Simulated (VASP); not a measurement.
Input of a VASP 6.6.1 run:

The input POSCAR:

```
TiHg
1.0
    2.9849054884      0.0000000000      0.0000000000
    0.0000000000      2.9849054884      0.0000000000
    0.0000000000      0.0000000000      4.1086225470
Ti Hg
1 1
Direct
    0.5000000000      0.5000000000      0.5000000000
    0.0000000000      0.0000000000      0.0000000000
```

File INCAR.step1:

```
ALGO     = Normal         # electronic algorithm
EDIFF    = 1E-4           # SCF threshold, eV
ENCUT    = 520            # plane-wave cutoff, eV
GGA      = PE             # functional
ISMEAR   = 0              # smearing method
LASPH    = True           # aspherical terms in the spheres
LCHARG   = False          # write CHGCAR
LREAL    = False          # projectors in reciprocal space
LWAVE    = True           # write WAVECAR
NBANDS   = 19             # bands
NELM     = 100            # most SCF steps
PREC     = Accurate       # precision mode
SIGMA    = 0.1            # smearing width, eV
```

INCAR.step2

```
ALGO     = Normal         # electronic algorithm
EDIFF    = 1E-7           # SCF threshold, eV
ENCUT    = 520            # plane-wave cutoff, eV
ISIF     = 2              # what is computed and relaxed
ISMEAR   = 0              # smearing method
ISTART   = 1            
LASPH    = True           # aspherical terms in the spheres
LCHARG   = False          # write CHGCAR
LMIXTAU  = True         
LREAL    = False          # projectors in reciprocal space
LWAVE    = False          # write WAVECAR
METAGGA  = R2SCAN         # meta-GGA
NBANDS   = 19             # bands
NELM     = 100            # most SCF steps
PREC     = Accurate       # precision mode
SIGMA    = 0.1            # smearing width, eV
```

Contents of KPOINTS:

```
k-points
0
Gamma
  14 14 10
```

Potentials or basis: VASP PAW PBE potentials, release 64 (Ti_sv, Hg).

Launch:

```sh
$ cat potpaw_PBE.64/Ti_sv/POTCAR potpaw_PBE.64/Hg/POTCAR > POTCAR
$ cp INCAR.step1 INCAR
$ mpirun -np 1 vasp_std > vasp.out
$ cp INCAR.step2 INCAR
$ mpirun -np 1 vasp_std > vasp.out
```

Question: Predict the pressure.

Answer: 0.8 GPa.

Question: Estimate the band gap on the k mesh.

Answer: None (metal or under the smearing width).

Stress tensor (GPa, compression positive):
```
0.83 0.00 0.00
0.00 0.83 0.00
0.00 0.00 0.67
```

Caveat: the PAW data sets were made with another functional, which shifts forces and pressure a little. The run has no spin-orbit coupling, so splittings on Hg are missing.

Cost: the r2SCAN single point behind this (2 atoms in its input) took 2.4 min (wall time) on one MPI rank of Intel Xeon 6975P-C (Granite Rapids). The host was shared with other jobs.
